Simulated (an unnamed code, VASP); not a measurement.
# CaSe: VASP beside the unnamed code

Aim: how closely do two programs agree when they are given the same cell, functional and k mesh? The cell comes out of the VASP series on this material, whose earlier steps may have relaxed, scaled or displaced it; both programs get it as it stands.

Main program and level: unnamed code; plane waves, with VASP 6.6.1 beside it; relaxation of cell and atoms at LDA, relaxation of cell and atoms at PBE and relaxation of cell and atoms at PBEsol with D3(BJ).

The database entry behind the starting cell differs from later determinations by our own check (0.1 to 0.3 % short, probably kX units), so it need not match the best structure at ambient conditions.

## 1. The structure

It takes space group Fm-3m (No. 225, cubic). Conventional cell: a = 5.801 Å, b = 5.801 Å, c = 5.801 Å, α = 90.00°, β = 90.00°, γ = 90.00°. Se has 6 Ca at 2.90 Å nearest. Nearest to Ca lie 6 Se at 2.90 Å. Farther neighbours and most contacts between anions are not listed.

Structure file:

```xyz
2
Lattice="0.0000 2.9003 2.9003 2.9003 0.0000 2.9003 2.9003 2.9003 0.0000" Properties=species:S:1:pos:R:3 pbc="T T T"
Se    2.9003    2.9003    2.9003
Ca    0.0000    0.0000    0.0000
```

## 2. VASP: relaxation of cell and atoms, LDA

The relaxed volume is the usual yardstick between codes: its relative difference is about their pressure difference at one cell divided by the bulk modulus.

Lines of VASP's logs that name or quote its potential files are left out.

Input file INCAR:

```
SYSTEM = CaSe
PREC = Accurate
ENCUT = 450
EDIFF = 1E-06
NELM = 100
ISMEAR = 0
SIGMA = 0.03
LREAL = .FALSE.
ALGO = Normal
GGA = CA
NBANDS = 14
LORBIT = 11
LWAVE = .FALSE.
LCHARG = .FALSE.
KPAR = 4
IBRION = 2
NSW = 50
ISIF = 3
EDIFFG = -0.006
```

Input file POSCAR:

```
CaSe
1.0
    0.0000000000      2.9002784627      2.9002784627
    2.9002784627      0.0000000000      2.9002784627
    2.9002784627      2.9002784627      0.0000000000
Se Ca
1 1
Direct
    0.5000000000      0.5000000000      0.5000000000
    0.0000000000      0.0000000000      0.0000000000
```

Input file KPOINTS:

```
Automatic mesh
0
Gamma
6 6 6
0 0 0
```

The projector-augmented-wave data sets are Se and Ca_sv (LDA family, release 64).

The run is started by

```sh
mpirun -np 4 vasp_std
```

Numbers of over 12 decimals in the logs are rounded to 6 here.

Output:

```text
[banner, memory and clock lines left out]
running    4 mpi-ranks, on    1 nodes
 distrk:  each k-point on    1 cores,    4 groups
 distr:  one band on    1 cores,    1 groups

 POSCAR found type information on POSCAR SeCa
 POSCAR found :  2 types and       2 ions
 LDA part: xc-table for (Slater(with rela. corr.)+CA(PZ))
 , standard interpolation
 POSCAR, INCAR and KPOINTS ok, starting setup
 FFT: planning ... GRIDC
 FFT: planning ... GRID_SOFT
 FFT: planning ... GRID
 WAVECAR not read
 entering main loop
       N       E                     dE             d eps       ncg     rms          rms(c)
DAV:   1     0.977387106293E+02    0.97739E+02   -0.70331E+03   448   0.952E+02
DAV:   2    -0.649079524313E+01   -0.10423E+03   -0.99804E+02   556   0.246E+02
DAV:   3    -0.105846011399E+02   -0.40938E+01   -0.40615E+01   606   0.469E+01
DAV:   4    -0.107745227665E+02   -0.18992E+00   -0.18985E+00   612   0.890E+00
DAV:   5    -0.107760890772E+02   -0.15663E-02   -0.15663E-02   594   0.889E-01    0.441E+00
DAV:   6    -0.106144635772E+02    0.16163E+00   -0.21445E-01   532   0.243E+00    0.261E+00
DAV:   7    -0.105839012162E+02    0.30562E-01   -0.89824E-02   614   0.200E+00    0.767E-01
DAV:   8    -0.105821501700E+02    0.17510E-02   -0.75127E-03   556   0.752E-01    0.812E-02
DAV:   9    -0.105821063338E+02    0.43836E-04   -0.47713E-04   548   0.234E-01    0.467E-02
DAV:  10    -0.105821187989E+02   -0.12465E-04   -0.75855E-05   590   0.562E-02    0.168E-02
DAV:  11    -0.105821206253E+02   -0.18264E-05   -0.11628E-05   502   0.369E-02    0.474E-03
DAV:  12    -0.105821205885E+02    0.36819E-07   -0.36923E-07   308   0.683E-03
   1 F= -.10582121E+02 E0= -.10582121E+02  d E =-.105821E+02
 curvature:   0.00 expect dE= 0.000E+00 dE for cont linesearch  0.000E+00
 trial: gam= 0.00000 g(F)=  0.366E-63 g(S)=  0.421E-06 ort = 0.000E+00 (trialstep = 0.100E+01)
 search vector abs. value=  0.421E-06
 reached required accuracy - stopping structural energy minimisation
```

From OUTCAR (step 2):

```text
ion  position               nearest neighbor table
   1  0.500  0.500  0.500-   2 2.90   2 2.90   2 2.90   2 2.90   2 2.90   2 2.90
   2  0.000  0.000  0.000-   1 2.90   1 2.90   1 2.90   1 2.90   1 2.90   1 2.90

  LATTYP: Found a face centered cubic cell.
 ALAT       =     5.8005569254

 Subroutine GETGRP returns: Found 48 space group operations
 (whereof 48 operations were pure point group operations)

The static configuration has the point symmetry O_h .

 Found     16 irreducible k-points:

   k-points           NKPTS =     16   k-points in BZ     NKDIM =     16   number of bands    NBANDS=     14

   dimension x,y,z NGX =    28 NGY =   28 NGZ =   28
   dimension x,y,z NGXF=    56 NGYF=   56 NGZF=   56

   ENCUT  =  450.0 eV  33.07 Ry    5.75 a.u.   7.09  7.09  7.09*2*pi/ulx,y,z

   NELECT =      16.0000    total number of electrons

 k-points in reciprocal lattice and weights: Automatic mesh
   0.00000000  0.00000000  0.00000000       0.005
   0.16666667  0.00000000  0.00000000       0.037
   0.33333333  0.00000000  0.00000000       0.037
   0.50000000  0.00000000  0.00000000       0.019
   0.16666667  0.16666667  0.00000000       0.028
   0.33333333  0.16666667  0.00000000       0.111
   0.50000000  0.16666667  0.00000000       0.111
  -0.33333333  0.16666667  0.00000000       0.111
  -0.16666667  0.16666667  0.00000000       0.056
[...]
-0.33333333  0.33333333  0.16666667       0.111
  -0.33333333  0.50000000  0.16666667       0.056

 average (electrostatic) potential at core
       1 -59.9930       2 -45.2828

 E-fermi :   2.9527

 k-point     1 :       0.0000    0.0000    0.0000
  band No.  band energies     occupation
    ...
      4     -17.6341      2.00000
      5      -9.2696      2.00000
      6       2.7812      2.00000
      7       2.7812      2.00000
      8       2.7812      2.00000
      9       6.2123      0.00000
     10       6.2923      0.00000
     11       6.2923      0.00000
     12       6.2923      0.00000
     13       6.9629      0.00000
    ...

 k-point     2 :       0.1667    0.0000    0.0000
  band No.  band energies     occupation
    ...
      4     -17.6366      2.00000
      5      -9.0801      2.00000
      6       1.4851      2.00000
      7       2.3265      2.00000
      8       2.3265      2.00000
      9       6.2775      0.00000
     10       6.6818      0.00000
     11       6.6818      0.00000
     12       7.7215      0.00000
     13       7.7454      0.00000
    ...

 k-point     3 :       0.3333    0.0000    0.0000
  band No.  band energies     occupation
    ...
      4     -17.6417      2.00000
      5      -8.6678      2.00000
      6      -0.1380      2.00000
      7       1.6760      2.00000
      8       1.6760      2.00000
      9       6.6147      0.00000
     10       7.5770      0.00000
     11       7.5770      0.00000
     12       9.0008      0.00000
     13       9.3464      0.00000
    ...

  Total        0.0024125      0.0024125      0.0024125      0.0000000      0.0000000      0.0000000
  in kB        0.0792173      0.0792173      0.0792173      0.0000000      0.0000000      0.0000000
  external PRESSURE =       0.0792173 kB  Pullay stress =       0.0000000 kB

  energy-cutoff  :      450.00
  volume of cell :       48.79
      direct lattice vectors                 reciprocal lattice vectors
     0.000000000  2.900278463  2.900278463    -0.172397239  0.172397239  0.172397239
     2.900278463  0.000000000  2.900278463     0.172397239 -0.172397239  0.172397239
     2.900278463  2.900278463  0.000000000     0.172397239  0.172397239 -0.172397239

 POSITION                                       TOTAL-FORCE (eV/Angst)
 -----------------------------------------------------------------------------------
      2.90028      2.90028      2.90028         0.000000      0.000000      0.000000
      0.00000      0.00000      0.00000        -0.000000      0.000000     -0.000000
 -----------------------------------------------------------------------------------
    total drift:                                0.000000      0.000000      0.000000

  FREE ENERGIE OF THE ION-ELECTRON SYSTEM (eV)
  ---------------------------------------------------
  free  energy   TOTEN  =       -10.5821205885 eV

  energy  without entropy=      -10.5821205885  energy(sigma->0) =      -10.58212059

 reached required accuracy - stopping structural energy minimisation

 total charge
# of ion       s       p       d       tot
------------------------------------------
    1        1.436   2.505   0.006   3.948
    2        2.037   5.850   0.275   8.162
--------------------------------------------------
tot          3.473   8.355   0.281  12.110

[... 3 further parts left out ...]
```

CONTCAR:

```
CaSe
   1.00000000000000
     0.0000000000000000    2.9002784626999998    2.9002784626999998
     2.9002784626999998    0.0000000000000000    2.9002784626999998
     2.9002784626999998    2.9002784626999998    0.0000000000000000
  Se              Ca
     1     1
Direct
     0.5000000000000000    0.5000000000000000    0.5000000000000000
     0.0000000000000000    0.0000000000000000    0.0000000000000000
```

## 3. The unnamed code: relaxation of cell and atoms, LDA

The unnamed code runs on its default PAW (the set named soft_2) files.

The same cell, functional (in two slightly different forms), mesh and smearing now go to the unnamed code, which takes its cutoff from its data sets.

Input file input.yaml:

```yaml
crystal:
  lattice:
    - [0.0, 2.9002784627, 2.9002784627]
    - [2.9002784627, 0.0, 2.9002784627]
    - [2.9002784627, 2.9002784627, 0.0]
  atoms:
    - { symbol: Se, position: [0.5, 0.5, 0.5] }
    - { symbol: Ca, position: [0.0, 0.0, 0.0] }
hamiltonian:
  xc: lda
  pseudopotentials: { kind: paw }
kpoints:
  mp_grid: { grid: [6, 6, 6] }
scf:
  occupations: { method: gaussian, width: 0.03 }
relax:
  f_tol: 0.01
  max_steps: 60
  cell: { stress_tol: 0.05 }
output:
  forces: true
  stress: true
```

The run is started by

```sh
dft run input.yaml --threads 4 --pin off --max-ram 9216MiB --backend cpu --events-out ev --progress --plain --runs-dir out
```

Output:

```text
Engine: dft, aarch64-unknown-linux-gnu
Pseudopotentials: kind: paw
Pseudopotential: Se, paw, valence charge 16, recommended cutoff 420 eV (normal), Se.paw
Pseudopotential: Ca, paw, valence charge 10, recommended cutoff 420 eV (normal), Ca.paw
Functional definition: SPW92
  exchange = slater_x
  correlation = pw_c
Crystal: 2 atoms, lattice volume = 48.792 Å³
Basis set: ecut = 420 eV, 941 PW (Γ)
Bands: 17, of which v1, the nominal top of the filled ones, is band 13 counted from 1 (12 counted from 0)
Symmetry: 48 space group operations
Space group: Fm-3m (ITA 225), of the structure as read, at distance tolerance 3.7e-5 Å
k-points: 16 of 216
Non-local potential: Se, projectors of the file, l = 0: 2, l = 1: 2, l = 2: 3, l = 3: 1
Non-local potential: Ca, projectors of the file, l = 0: 3, l = 1: 2, l = 2: 2
PAW form: soft (Blöchl's): semilocal exchange-correlation on the pseudo side does not see the compensation charge
PAW frozen core: Se, regenerated for the run's functional, and the local potential with it (the file was generated under x = pbe(κ = 0.804, μ = 0.219515), c = pbe(β = 0.066725))
PAW frozen core: Ca, regenerated for the run's functional, and the local potential with it (the file was generated under x = pbe(κ = 0.804, μ = 0.219515), c = pbe(β = 0.066725))
PAW one-centre angular grid: Se, 590 points (default); XC on 64 Gauss nodes
PAW one-centre angular grid: Ca, 110 points (default); XC on 64 Gauss nodes
Initial density: superposition of atomic densities (neutral atoms: chi_scale 0, normalization atom), corrected by the library's trained network
Initial wavefunctions: pseudopotential atomic-orbital guess
Functional: x = slater, c = lda
SCF iter   1: F=—  HF=-7160.091666 eV  |F-HF|=—  |Δ(HF+E_count)|=         —  Δρ=4.87e-3  dr2=5.56e-3  ethr=1.77e-3  ⟨swp⟩=6.8  Hψ=1556  notcnv=0
preconditioner: auto → none  [insulator: Δε(μ)=1.718 eV  Ē_g=9.047 eV  σ=0.030 eV  W_gap=1.00  n_scr=14 (ndim 8)  ℏωp=15.0 eV  f_vac=0.000  D(μ)=0.00/eV (n_scr^D=0)  ε∞_Penn≈3.8]
SCF iter   2: F=—  HF=-7160.090547 eV  |F-HF|=—  |Δ(HF+E_count)|=   1.12e-3  Δρ=2.28e-3  dr2=1.25e-3  ethr=2.14e-5  ⟨swp⟩=2.8  Hψ=584  notcnv=0
SCF iter   3: F=—  HF=-7160.090523 eV  |F-HF|=—  |Δ(HF+E_count)|=   2.40e-5  Δρ=7.42e-4  dr2=3.22e-4  ethr=4.79e-6  ⟨swp⟩=2.0  Hψ=376  notcnv=0
SCF iter   4: F=—  HF=-7160.090402 eV  |F-HF|=—  |Δ(HF+E_count)|=   1.22e-4  Δρ=1.52e-4  dr2=3.91e-6  ethr=1.24e-6  ⟨swp⟩=3.0  Hψ=501  notcnv=0
SCF iter   5: F=—  HF=-7160.090403 eV  |F-HF|=—  |Δ(HF+E_count)|=   1.49e-6  Δρ=1.42e-5  dr2=2.98e-8  ethr=1.51e-8  ⟨swp⟩=1.1  Hψ=274  notcnv=0
SCF iter   6: F=-7160.090403 eV  HF=-7160.090403 eV  |F-HF|=1.35e-9  |Δ(HF+E_count)|=   1.37e-9  Δρ=3.39e-6  dr2=2.92e-9  ethr=1.15e-10  ⟨swp⟩=2.1  Hψ=950  notcnv=0
SCF 1 converged in 6 iterations: F = -7160.090403 eV  dr2 = 2.92e-9
  greatest PAW one-centre occupation: 1.000 electrons in one spin orbital (limit 2), on the Se atom at site 0 (counted from 0), in its partial waves of l = 2
relax step   1: F+E_penalty+E_count = -7160.09040324 eV  Δ(F+E_penalty+E_count) = +0.000e0 eV  max|allowed force component| = 1.019e-29 eV/Å  Δτ_max = 0.0000 Å  P = -0.264 GPa  Ω = 48.792 Å³  (6 SCF iters, dr2 threshold 1.00e-7 eV, accepted)
[...]
relax step   2: F+E_penalty+E_count = -7160.09057273 eV  Δ(F+E_penalty+E_count) = -1.695e-4 eV  max|allowed force component| = 7.757e-30 eV/Å  Δτ_max = 0.0000 Å  P = +0.141 GPa  Ω = 48.448 Å³  energy of the carried Pulay correction = +3.465e-5 eV  (4 SCF iters, dr2 threshold 1.74e-7 eV, accepted)
[...]
relax step   3: F+E_penalty+E_count = -7160.09061251 eV  Δ(F+E_penalty+E_count) = -3.979e-5 eV  max|allowed force component| = 3.813e-30 eV/Å  Δτ_max = 0.0000 Å  P = -0.001 GPa  Ω = 48.567 Å³  energy of the carried Pulay correction = +2.263e-5 eV  (4 SCF iters, dr2 threshold 4.94e-8 eV, accepted)
[...]
relax step   4: F+E_penalty+E_count = -7160.09058932 eV  Δ(F+E_penalty+E_count) = +2.319e-5 eV  max|allowed force component| = 5.193e-30 eV/Å  Δτ_max = 0.0000 Å  P = -0.001 GPa  Ω = 48.567 Å³  stress off target by 1.07e-3 GPa  SCF on the basis re-selected at this cell (its energy is not comparable with the rows above)  (4 SCF iters)
basis re-selected at this cell: Δ(F+E_penalty+E_count) = +2.319e-5 eV, ΔP = -0.000 GPa vs the last step (what re-selecting the basis moved, of the pressure what is left beyond the Pulay correction that the steps carried, after the strain that the cell walked since its last selection, with what the two solves' SCF thresholds leave and, on support functions, any second-order correction that the steps lacked; it is no m [...]
SCF converged after 4 iterations
Free energy (F): -7160.090589 eV
Harris-Foulkes:  -7160.090589 eV  (|F-HF|=1.82e-12)
Internal energy: -7160.090589 eV  (E = F + TS)
E sigma→0 (E₀):  -7160.090589 eV
Fermi energy:    8.423470 eV
--- Per-component energies (eV) ---
  E_band       = -499.573110
  E_kinetic    = 400.146618
  E_local      = -3132.621065  (includes V_loc(G=0)·N_el)
  E_nonlocal   = -523.295983
  E_hartree    = 1439.363341
  E_xc         = -241.110835
  E_vxc        = -271.503984  (∫ρ·V_xc dr)
  E_paw        = -2642.496351  (= ΣΔE_a)
  E_vpaw       = 148.975193  (= ΣTr[D̂ρ^β])
  E_aug_tail   = -0.000622  (compensation charges beyond the density's cutoff)
  E_ewald      = -2462.576221
  E_core_change = 2.500528  (= ΣΔE_core)
  E_smearing   = -0.000000  (= −TS)
  E_closure    = -0.000000  (closes the sum)
  Σ components = -7160.090589   (vs F -7160.090589, Δ=0.00e0)
--- Forces (eV/Å), atoms counted from 1 ---
  atom   1  Se     0.00000000    -0.00000000     0.00000000
  atom   2  Ca    -0.00000000     0.00000000     0.00000000
  max |Σ_I F_I| component: 7.49e-30 eV/Å
--- Stress (GPa, compression-positive) ---
       -0.001075      -0.000000      -0.000000
       -0.000000      -0.001075      -0.000000
       -0.000000      -0.000000      -0.001075
  P = ⅓ Tr σ = -0.0011 GPa (-0.011 kbar)
--- Relaxed structure (3 steps of the walk, 3 accepted, 1 SCFs on fresh bases) ---
  F+E_penalty+E_count = -7160.09058932 eV   max|allowed force component| = 5.193e-30 eV/Å   (the final SCF, on the basis selected at the relaxed cell)
  cell:  # Å, volume = 48.5669 Å³
    - [0, 2.895811, 2.895811]
    - [2.895811, 0, 2.895811]
    - [2.895811, 2.895811, 0]
  atoms:
    - { symbol: Se, position: [0.5, 0.5, 0.5] }
    - { symbol: Ca, position: [0, 0, 0] }
```

Wall time 1.2 s (4 threads of Arm Neoverse V2, shared host); peak memory 0.31 GiB.

## 4. Comparison

Known differences besides the PAW data sets themselves: the two LDA forms differ slightly; both relaxations stop at a tolerance, which leaves soft axes loose, and VASP keeps its plane-wave basis; the data sets hold 26 valence electrons in the unnamed code (default PAW (the set named soft_2) files) and 16 in VASP; the cutoff is 420 eV in the unnamed code and 450 eV in VASP; the unnamed code makes its cores anew for this functional, VASP keeps those of its LDA data sets; the unnamed code adds a Pulay correction to the stress that steers its cell, VASP none. Total energies have different zeros and are not compared.

Both answers:

```csv
quantity,unnamed code,VASP,difference
volume (Å³),48.57,48.79,-0.46 %
"edge a after relaxation, in the typed setting (Å)",4.095,4.102,-0.15 %
```

The walks stopped with 0.00 GPa left in the unnamed code and 0.01 GPa in VASP; each walk ends within a tolerance, so the volume difference is uncertain by about these residues over the bulk modulus, most in soft cells.

## 5. The unnamed code: relaxation of cell and atoms, PBE

The relaxed volume is the usual yardstick between codes: its relative difference is about their pressure difference at one cell divided by the bulk modulus. The cell compared in this pair holds 53.21 Å³, against 48.79 Å³ for the pair before.

input.yaml, the sections that differ from step 3:

```yaml
crystal:
  lattice:
    - [0.0, 2.9852692303, 2.9852692303]
    - [2.9852692303, 0.0, 2.9852692303]
    - [2.9852692303, 2.9852692303, 0.0]
  atoms:
    - { symbol: Se, position: [0.5, 0.5, 0.5] }
    - { symbol: Ca, position: [0.0, 0.0, 0.0] }
hamiltonian:
  xc: pbe
  pseudopotentials: { kind: paw }
# kpoints, scf, relax, output: as in step 3
```

Output:

```text
[...]
Crystal: 2 atoms, lattice volume = 53.208 Å³
Basis set: ecut = 420 eV, 1037 PW (Γ), exchange–correlation on 60×60×60 points (8 copies of the dense FFT grid, shifted against one another)
Bands: 17, of which v1, the nominal top of the filled ones, is band 13 counted from 1 (12 counted from 0)
Symmetry: 48 space group operations
[...]
k-points: 16 of 216
[...]
-0.000957      -0.000000      -0.000000
       -0.000000      -0.000957      -0.000000
       -0.000000      -0.000000      -0.000957
  P = ⅓ Tr σ = -0.0010 GPa (-0.010 kbar)
--- Relaxed structure (3 steps of the walk, 3 accepted, 1 SCFs on fresh bases) ---
[...]
cell:  # Å, volume = 52.8869 Å³
    - [0, 2.979245, 2.979245]
    - [2.979245, 0, 2.979245]
    - [2.979245, 2.979245, 0]
  atoms:
    - { symbol: Se, position: [0.5, 0.5, 0.5] }
    - { symbol: Ca, position: [0, 0, 0] }
[key lines of the parts left out:]
SCF converged after 4 iterations
Free energy (F): -7290.002251 eV
Fermi energy:    7.869802 eV
```

Run time: 1.3 s. Hardware: 4 threads; peak memory 0.32 GiB; 3.5 s of CPU time.

[end of part 1 of 2]

[Lines on the potential files, build, host, timing and source positions are cut from VASP's logs without a mark.]

[Logs are printed without paths, hosts, clocks, repeated set-up lines and the standing remarks that a program may print on its own settings, such as how far it seeks lower states.]

[Hosts, paths, dates, database ids (printed as entryN), source tags and the programs' standing remarks are cut or masked in the printed files.]
